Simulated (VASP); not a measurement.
# HoBi with r2SCAN + rVV10 + U: from relaxation to properties

How well does r2SCAN + rVV10 + U reproduce what experiment finds for HoBi? The cell is relaxed first, and properties follow on it. The steps: full relaxation (r2SCAN + rVV10 + U), second relaxation, single point with fields (r2SCAN + rVV10 + U), bands along the symmetry lines (r2SCAN + rVV10 + U), density of states (r2SCAN + rVV10 + U), independent-particle dielectric function (r2SCAN + rVV10 + U) and self-consistent run (r2SCAN + rVV10 + U) with a changed input. A warning ahead: between some runs the electronic state changes, as is said there, so values from before and after such a change belong to different solutions. The start is a cell from a database of measured crystal structures.

Method: r2SCAN with rVV10, DFT+U (Ho f 7 eV), spin-polarised from a ferromagnetic start (one magnetic atom a cell); plane waves and PAW (Ho, Bi_d), in the first sound run; inputs show where later runs differ, in VASP 6.6.1.

**What experiment says.**

“Low temperature magnetic transitions of single crystal HoBi” (2013, arxiv:1309.1113) quotes from earlier work for HoBi, rock salt (quoted from earlier work): lattice constant a (cubic cell parameter) 0.62291 ± 3e-05 nm [literature value quoted in the introduction; measurement temperature not stated].

Report form: the programs' logs are mostly left out.

### Step 1. Set-up

Before any relaxation, the start is as follows. The structure is cubic, space group Fm-3m (No. 225). Conventional cell: a = 6.228 Å, b = 6.228 Å, c = 6.228 Å, α = 90.00°, β = 90.00°, γ = 90.00°. Nearest to Ho lie 6 Bi at 3.11 Å. Bi has 6 Ho at 3.11 Å nearest. Farther neighbours are not listed.

### Step 2. Full relaxation (r2SCAN + rVV10 + U)

Properties are meant for the cell that this level of theory prefers, so cell and atoms are relaxed first (ISIF = 3) until forces and stress are small; EDIFFG sets the threshold. r2SCAN adds the kinetic-energy density, costs more than a GGA and is run with LASPH. LUSE_VDW switches on a nonlocal correlation term for dispersion. A Hubbard U penalises fractional filling of the localised shell, which semilocal functionals favour.

Contents of INCAR:

```
SYSTEM = HoBi
PREC = Accurate
ENCUT = 450
EDIFF = 1E-06
NELM = 150
ISMEAR = 1
SIGMA = 0.2
LREAL = .FALSE.
ALGO = Normal
METAGGA = R2SCAN
LUSE_VDW = .TRUE.
IVDW_NL = 2
BPARAM = 11.95
CPARAM = 0.0093
LASPH = .TRUE.
NBANDS = 25
ISPIN = 2
MAGMOM = 4 0
LDAU = .TRUE.
LDAUTYPE = 2
LDAUL = 3 -1
LDAUU = 7 0
LDAUJ = 0 0
LDAUPRINT = 1
LMAXMIX = 6
AMIX = 0.2
BMIX = 1E-04
AMIX_MAG = 0.8
BMIX_MAG = 1E-04
LORBIT = 11
LWAVE = .FALSE.
LCHARG = .FALSE.
KPAR = 2
IBRION = 2
NSW = 60
ISIF = 3
EDIFFG = -0.01
```

Contents of POSCAR:

```
HoBi
1.0
    0.0000000000      3.1140000000      3.1140000000
    3.1140000000      0.0000000000      3.1140000000
    3.1140000000      3.1140000000      0.0000000000
Ho Bi
1 1
Direct
    0.0000000000      0.0000000000      0.0000000000
    0.5000000000      0.5000000000      0.5000000000
```

Contents of KPOINTS:

```
Automatic mesh
0
Gamma
6 6 6
0 0 0
```

Potentials, in the order of the species: Ho and Bi_d (PBE family, release 64).

Run with:

```sh
> mpirun -np 2 vasp_std
```

Elapsed: 7.2 min, on 2 MPI ranks of AMD EPYC 9R45, shared host; peak memory 0.63 GiB.

The cell holds one magnetic atom, so no antiferromagnetic order fits into it. Experiment finds antiferromagnetic order in this phase (a transition is listed at 5.7 K, arxiv:1309.1113), so this ferromagnetic run describes another state. The k-mesh is coarse for a metal. DFT+U on an f shell has many metastable occupations, and no search among them was made; in a cell of high symmetry a shell can also be held partly filled, which no real ion shows. The PAW data sets were made with PBE, which is usual practice but a small mismatch for other functionals. The run keeps the 48 symmetry operations of its start, so it cannot find a distortion of lower symmetry.

The steps of the relaxation:

```
step  energy less that of the first step (eV)  largest force (eV/Å)  pressure (GPa)  volume (Å³)
   1                                   0.0000                0.0000            0.87        60.39
   2                                  -0.0011                0.0000           -0.59        61.83
   3                                  -0.0022                0.0000            0.00        61.22
```

```
conventional cell, symmetrised  before  after  change
                         a (Å)   6.228  6.256  +0.5 %
                         b (Å)   6.228  6.256  +0.5 %
                         c (Å)   6.228  6.256  +0.5 %
              volume (Å³/atom)   30.20  30.61  +1.4 %
```

The relaxed structure:

```xyz
2
Lattice="0.0000 3.1281 3.1281 3.1281 0.0000 3.1281 3.1281 3.1281 0.0000" Properties=species:S:1:pos:R:3 pbc="T T T"
Ho    0.0000    0.0000    0.0000
Bi    3.1281    3.1281    3.1281
```

This step gave:

```
electrons                                         : 36
bands                                             : 25
irreducible k-points                              : 16
symmetry operations                               : 48
free energy (TOTEN)                               : -94.9099 eV
energy at zero smearing                           : -94.9100 eV
Fermi energy                                      : 5.057 eV
pressure                                          : -0.004374 GPa
moment of the cell, from the last line of the log : 4.039 μB
metallic, judged on the points sampled            : yes
SCF cycles over all ionic steps                   : 87
```

Spin moment in the PAW sphere by atom:

```
atom  spin moment in the PAW sphere (μB)
 Ho1                                3.98
 Bi2                               -0.03
```

It ends with forces that vanish by symmetry and a pressure of 0.00 GPa. The volume lies +1.4 % from that of the database's start.

### Step 3. Second relaxation

The basis stayed that of the start cell while the cell moved. A rerun from the cell reached resets it; the error of the finite cutoff stays.

INCAR is that of step 2.

Contents of POSCAR:

```
HoBi
1.0
    0.0000000000      3.1281455608      3.1281455608
    3.1281455608      0.0000000000      3.1281455608
    3.1281455608      3.1281455608      0.0000000000
Ho Bi
1 1
Direct
    0.0000000000      0.0000000000      0.0000000000
    0.5000000000      0.5000000000      0.5000000000
```

KPOINTS is that of step 2.

Run with:

```sh
> mpirun -np 2 vasp_std
```

The job ended after 10 min (2 MPI ranks; peak memory 0.71 GiB).

Little changed from the start: no atom moved by 0.005 Å and no cell edge by 0.1 %.

Numbers from this step:

| Quantity | Value |
| --- | --- |
| free energy (TOTEN) | -94.9109 eV |
| energy at zero smearing | -94.9111 eV |
| Fermi energy | 5.039 eV |
| pressure | 0.02282 GPa |
| SCF cycles over all ionic steps | 116 |

It ends with forces that vanish by symmetry and a pressure of 0.02 GPa.

### Step 4. Single point with fields (r2SCAN + rVV10 + U)

The relaxed cell gets a fresh self-consistent run, on a basis set for its own volume, to fix the density and to check the remaining stress.

Changes to INCAR since step 3:

```diff
@@ -31,7 +31,5 @@
 LWAVE = .FALSE.
-LCHARG = .FALSE.
-KPAR = 2
-IBRION = 2
-NSW = 60
-ISIF = 3
-EDIFFG = -0.01
+LCHARG = .TRUE.
+ISIF = 2
+LELF = .TRUE.
+LVHAR = .TRUE.
```

Contents of POSCAR:

```
HoBi
1.0
    0.0000000000      3.1307138504      3.1307138504
    3.1307138504      0.0000000000      3.1307138504
    3.1307138504      3.1307138504      0.0000000000
Ho Bi
1 1
Direct
    0.0000000000      0.0000000000      0.0000000000
    0.5000000000      0.5000000000      0.5000000000
```

KPOINTS is that of step 3.

Run with:

```sh
> mpirun -np 2 vasp_std
```

Run time: 2.6 min. Hardware: 2 MPI ranks; peak memory 0.48 GiB.

With spin, VASP writes an ELF for each channel.

This step gave:

```yaml
scf_cycles: 34
bands: 26
free_energy_toten: -94.9110 eV
energy_at_zero_smearing: -94.9112 eV
pressure: -0.1795 GPa
moment_of_the_cell_from_the_last_line_of_the_log: 4.038 μB
```

Valence electrons inside each PAW sphere by angular momentum. Sphere charges, by row:

```
atom  s (e)  p (e)  d (e)  f (e)  tot (e)
 Ho1  2.064  5.714  0.536  9.941    18.25
 Bi2  1.382   1.84  9.864      0    13.09
```

Spin density in the ac plane of the conventional cell at fractional y = 0.000, with atoms of Ho and Bi within 0.2 Å of it.

Values in e/Å³, 9 rows by 16 columns, each cell a mean:
```
3.2 1.2 0.0 0.0 0.0 0.0 0.0 0.0 0.0 0.0 0.0 0.0 0.0 0.0 0.4 2.5
0.0 0.0 0.0 0.0 0.0 0.0 0.0 0.0 0.0 0.0 0.0 0.0 0.0 0.0 0.0 0.0
0.0 0.0 0.0 0.0 0.0 0.0 0.0 0.0 0.0 0.0 0.0 0.0 0.0 0.0 0.0 0.0
0.0 0.0 0.0 0.0 0.0 0.0 0.3 1.3 1.5 0.7 0.0 0.0 0.0 0.0 0.0 0.0
0.0 0.0 0.0 0.0 0.0 0.0 0.7 4.7 6.1 2.1 0.0 0.0 0.0 0.0 0.0 0.0
0.0 0.0 0.0 0.0 0.0 0.0 0.1 0.5 0.5 0.3 0.0 0.0 0.0 0.0 0.0 0.0
0.0 0.0 0.0 0.0 0.0 0.0 0.0 0.0 0.0 0.0 0.0 0.0 0.0 0.0 0.0 0.0
0.1 0.1 0.0 0.0 0.0 0.0 0.0 0.0 0.0 0.0 0.0 0.0 0.0 0.0 0.0 0.1
4.8 1.7 0.0 0.0 0.0 0.0 0.0 0.0 0.0 0.0 0.0 0.0 0.0 0.0 0.6 3.8
```
Columns run along a (6.3 Å), rows up along c (6.3 Å), edges of the conventional cell, whose origin can differ from the input's. Atoms in or near the plane, at fractional coordinates: Ho at (0.00, 0.00), Ho at (0.50, 0.50), Bi at (0.50, 0.00), Bi at (0.00, 0.50).

Electrostatic potential energy in the ac plane of the conventional cell at fractional y = 0.000, with atoms of Ho and Bi within 0.2 Å of it. With pseudopotentials it is smooth inside the atoms' cores, unlike the true potential.

Values in eV, 9 rows by 16 columns, each cell a mean:
```
-11 -12 -11  -4  -1  -9 -44 -76 -80 -61 -21  -2  -2  -8 -13 -11
 -8  -7  -3   1   2   1  -4 -12 -14  -7  -1   2   1  -1  -5  -8
 -5  -2   0   2   2   0  -3  -5  -5  -4  -1   1   2   1  -1  -4
-65 -45 -13  -1  -1  -6 -12 -12 -11 -12  -9  -3   0  -5 -31 -60
-90 -78 -31  -3  -3  -9 -12 -11 -11 -11 -12  -5  -2 -14 -60 -89
-47 -30  -7   0   0  -5 -11 -11 -11 -12  -7  -1   1  -3 -19 -42
 -3  -1   1   2   2   1  -1  -3  -3  -2   0   2   2   1   0  -2
-10  -9  -5   0   1  -1  -9 -24 -27 -16  -3   1   1  -3  -8 -10
-11 -11 -12  -4  -2 -12 -54 -85 -88 -72 -27  -3  -2  -9 -12 -11
```
Columns run along a (6.3 Å; values clipped at the 3rd and 97th percentile), rows up along c (6.3 Å), edges of the conventional cell, whose origin can differ from the input's. Atoms in or near the plane, at fractional coordinates: Ho at (0.00, 0.00), Ho at (0.50, 0.50), Bi at (0.50, 0.00), Bi at (0.00, 0.50).

Valence density in the ac plane of the conventional cell at fractional y = 0.000, with atoms of Ho and Bi within 0.2 Å of it. It is the smooth field of the valence electrons, not physical close to the nuclei.

Values in e/Å³, 9 rows by 16 columns, each cell a mean:
```
11  5  1  0  0  1  2  5  6  3  1  0  0  0  3  9
 1  0  0  0  0  0  0  1  1  0  0  0  0  0  0  1
 0  0  0  0  0  0  0  0  0  0  0  0  0  0  0  0
 4  2  1  0  0  0  1  5  7  3  1  0  0  0  1  3
 8  4  1  0  0  1  5 14 17  8  1  0  0  1  3  7
 2  1  0  0  0  0  1  3  4  1  0  0  0  0  1  2
 0  0  0  0  0  0  0  0  0  0  0  0  0  0  0  0
 2  1  0  0  0  0  1  1  1  1  0  0  0  0  0  1
15  7  1  0  0  1  2  6  7  4  1  0  0  1  4 12
```
Columns run along a (6.3 Å), rows up along c (6.3 Å), edges of the conventional cell, whose origin can differ from the input's. Atoms in or near the plane, at fractional coordinates: Ho at (0.00, 0.00), Ho at (0.50, 0.50), Bi at (0.50, 0.00), Bi at (0.00, 0.50).

In this run the pressure is -0.18 GPa, small enough to go on; single stress components reach 0.18 GPa.

### Step 5. Bands along the symmetry lines (r2SCAN + rVV10 + U)

This step: r2SCAN with rVV10, DFT+U (Ho f 7 eV), spin-polarised from a ferromagnetic start; plane waves and PAW (Ho, Bi_d) (VASP 6.6.1).

Levels along the symmetry lines show where the bands peak and cross; KPOINTS_OPT computes them in the converged potential.

Changes to INCAR since step 4:

```diff
@@ -15,5 +15,5 @@
 LASPH = .TRUE.
-NBANDS = 25
+NBANDS = 31
 ISPIN = 2
-MAGMOM = 4 0
+MAGMOM = 3.975 -0.032
 LDAU = .TRUE.
@@ -31,5 +31,3 @@
 LWAVE = .FALSE.
-LCHARG = .TRUE.
-ISIF = 2
-LELF = .TRUE.
-LVHAR = .TRUE.
+LCHARG = .FALSE.
+KPAR = 2
```

POSCAR is that of step 4.

KPOINTS is that of step 4.

Contents of KPOINTS_OPT:

```
Line mode
16
Line-mode
Reciprocal
  0.00000000   0.00000000   0.00000000 GAMMA
  0.50000000   0.00000000   0.50000000 X

  0.50000000   0.00000000   0.50000000 X
  0.50000000   0.25000000   0.75000000 W

  0.50000000   0.25000000   0.75000000 W
  0.37500000   0.37500000   0.75000000 K

  0.37500000   0.37500000   0.75000000 K
  0.00000000   0.00000000   0.00000000 GAMMA

  0.00000000   0.00000000   0.00000000 GAMMA
  0.50000000   0.50000000   0.50000000 L

  0.50000000   0.50000000   0.50000000 L
  0.62500000   0.25000000   0.62500000 U

  0.62500000   0.25000000   0.62500000 U
  0.50000000   0.25000000   0.75000000 W

  0.50000000   0.25000000   0.75000000 W
  0.50000000   0.50000000   0.50000000 L

  0.50000000   0.50000000   0.50000000 L
  0.37500000   0.37500000   0.75000000 K

  0.62500000   0.25000000   0.62500000 U
  0.50000000   0.00000000   0.50000000 X
```

Run with:

```sh
> mpirun -np 2 vasp_std
```

Run time: 9.8 min. Hardware: 2 MPI ranks; peak memory 0.69 GiB; 19 min of CPU time.

Spin-orbit coupling is off here; it can split and shift levels that hold much weight on Ho and Bi by tenths of an eV or more.

Numbers from this step:

```
SCF cycles                                        : 36
bands                                             : 31
pressure                                          : -0.1117 GPa
moment of the cell, from the last line of the log : 4.039 μB
```

Spin up. The electronic bands at the labelled points (eV, zero at the Fermi level; # counts the bands kept in this run):

```
          point     #1     #2     #3     #4     #5    #6    #7    #8
              Γ  -9.07   0.93   0.93   0.93   1.18  1.18  1.18  2.06
0.47 of the way  -9.04  -2.71  -0.51  -0.51   0.37  2.40  3.06  3.30
              X  -9.06  -3.16  -0.80  -0.80  -0.31  2.63  2.92  3.56
0.47 of the way  -9.04  -3.04  -1.72  -1.72   0.86  2.82  3.36  3.56
              W  -9.02  -2.59  -2.59  -2.49   2.42  2.42  2.87  3.56
0.47 of the way  -9.03  -2.81  -2.81  -1.88   1.63  2.91  3.21  3.58
              K  -9.03  -2.92  -2.90  -1.41   1.08  3.12  3.61  3.65
0.47 of the way  -9.03  -3.27  -1.58  -1.49   1.86  2.80  2.88  3.11
              Γ  -9.07   0.93   0.93   0.93   1.18  1.18  1.18  2.06
0.47 of the way  -9.05  -2.44  -0.92  -0.92   1.72  1.85  1.85  4.65
              L  -8.98  -4.61  -1.88  -1.88   2.87  2.87  3.01  3.48
0.47 of the way  -8.99  -4.19  -2.18  -1.75   2.23  2.87  2.93  4.40
              U  -9.03  -2.92  -2.90  -1.41   1.08  3.12  3.61  3.65
0.53 of the way  -9.03  -2.81  -2.81  -1.88   1.63  2.91  3.21  3.58
              W  -9.02  -2.59  -2.59  -2.49   2.42  2.42  2.87  3.56
0.47 of the way  -9.00  -3.90  -2.30  -1.79   2.26  2.44  3.17  4.50
              L  -8.98  -4.61  -1.88  -1.88   2.87  2.87  3.01  3.48
0.47 of the way  -8.99  -4.19  -2.18  -1.75   2.23  2.87  2.93  4.40
              K  -9.03  -2.92  -2.90  -1.41   1.08  3.12  3.61  3.65
      jump to U  -9.03  -2.92  -2.90  -1.41   1.08  3.12  3.61  3.65
0.47 of the way  -9.05  -3.08  -1.86  -1.04   0.38  3.22  3.39  3.42
              X  -9.06  -3.16  -0.80  -0.80  -0.31  2.63  2.92  3.56
```

Of the projections kept (Ho, Bi), the largest for each band there, as a share of the weight inside these atoms' spheres; weight between the spheres isn't counted:

```
point       #1       #2       #3       #4       #5       #6       #7       #8
    Γ  Ho 1.00  Bi 0.93  Bi 0.93  Bi 0.93  Ho 0.91  Ho 0.91  Ho 0.91  Ho 0.88
    X  Ho 1.00  Bi 0.81  Bi 0.87  Bi 0.87  Ho 0.87  Ho 0.73  Ho 0.91  Ho 1.00
    W  Ho 0.99  Bi 0.76  Bi 0.76  Bi 0.70  Ho 0.80  Ho 0.80  Ho 0.86  Ho 1.00
    K  Ho 0.99  Bi 0.72  Bi 0.78  Bi 0.72  Ho 0.81  Ho 0.99  Ho 0.93  Ho 0.83
    Γ  Ho 1.00  Bi 0.93  Bi 0.93  Bi 0.93  Ho 0.91  Ho 0.91  Ho 0.91  Ho 0.88
    L  Ho 0.97  Bi 0.72  Bi 0.63  Bi 0.63  Ho 0.98  Ho 0.98  Ho 0.95  Bi 0.66
```

Spin down. Electronic bands along the path, in eV, zero at the Fermi level; # counts the bands kept in this run:

```
          point     #3     #4     #5     #6    #7    #8    #9   #10
              Γ  -6.39   0.45   0.96   0.96  0.96  1.65  1.65  1.65
0.47 of the way  -6.36  -2.62  -0.39  -0.39  0.40  0.85  2.47  2.61
              X  -6.36  -3.03  -0.77  -0.77  0.02  0.53  2.51  2.65
0.47 of the way  -6.35  -2.92  -1.64  -1.60  0.53  1.11  2.50  2.61
              W  -6.34  -2.46  -2.46  -2.41  0.53  2.36  2.36  2.59
0.47 of the way  -6.34  -2.69  -2.68  -1.80  0.53  1.89  2.46  2.59
              K  -6.35  -2.80  -2.77  -1.37  0.52  1.40  2.49  2.60
0.47 of the way  -6.35  -3.15  -1.44  -1.43  0.50  2.23  2.49  2.60
              Γ  -6.39   0.45   0.96   0.96  0.96  1.65  1.65  1.65
0.47 of the way  -6.37  -2.30  -0.83  -0.83  0.47  2.15  2.23  2.23
              L  -6.33  -4.48  -1.81  -1.81  0.50  2.50  2.50  2.61
0.47 of the way  -6.33  -4.06  -2.09  -1.69  0.51  2.36  2.49  2.60
              U  -6.35  -2.80  -2.77  -1.37  0.52  1.40  2.49  2.59
0.53 of the way  -6.34  -2.69  -2.68  -1.80  0.53  1.89  2.47  2.59
              W  -6.34  -2.46  -2.46  -2.41  0.53  2.36  2.36  2.59
0.47 of the way  -6.33  -3.76  -2.20  -1.73  0.52  2.35  2.43  2.59
              L  -6.33  -4.48  -1.81  -1.81  0.50  2.50  2.50  2.61
0.47 of the way  -6.33  -4.06  -2.09  -1.69  0.51  2.36  2.48  2.60
              K  -6.35  -2.80  -2.77  -1.37  0.52  1.40  2.49  2.60
      jump to U  -6.35  -2.80  -2.77  -1.37  0.52  1.40  2.49  2.59
0.47 of the way  -6.36  -2.96  -1.75  -1.00  0.53  0.67  2.51  2.61
              X  -6.36  -3.03  -0.77  -0.77  0.02  0.53  2.51  2.65
```

Of the projections kept (Ho, Bi), the largest for each band there, as a share of the weight inside these atoms' spheres; weight between the spheres isn't counted:

```
point       #3       #4       #5       #6       #7       #8       #9      #10
    Γ  Ho 1.00  Ho 1.00  Bi 0.92  Bi 0.92  Bi 0.92  Ho 0.90  Ho 0.90  Ho 0.90
    X  Ho 1.00  Bi 0.82  Bi 0.85  Bi 0.85  Ho 0.84  Ho 1.00  Ho 1.00  Ho 0.99
    W  Ho 1.00  Bi 0.78  Bi 0.78  Bi 0.73  Ho 1.00  Ho 0.97  Ho 0.97  Ho 1.00
    K  Ho 1.00  Bi 0.75  Bi 0.80  Bi 0.73  Ho 1.00  Ho 0.81  Ho 1.00  Ho 1.00
    Γ  Ho 1.00  Ho 1.00  Bi 0.92  Bi 0.92  Bi 0.92  Ho 0.90  Ho 0.90  Ho 0.90
    L  Ho 1.00  Bi 0.75  Bi 0.65  Bi 0.65  Ho 1.00  Ho 1.00  Ho 1.00  Ho 1.00
```

There is no gap in this state.

(Continued in part 2 of 2.)

[Lines on the potential files, build, host, timing and source positions are cut from VASP's logs without a mark.]

[Logs are printed without paths, hosts, clocks, repeated set-up lines and the standing remarks that a program may print on its own settings, such as how far it seeks lower states.]

[Hosts, paths, dates, database ids (printed as entryN), source tags and the programs' standing remarks are cut or masked in the printed files.]

[A measured line is paired with the nearest computed mode of its activity, which favours agreement.]

[In band tables of VASP the shares of atoms and orbitals are scaled to a sum of 1 inside the atoms' spheres.]
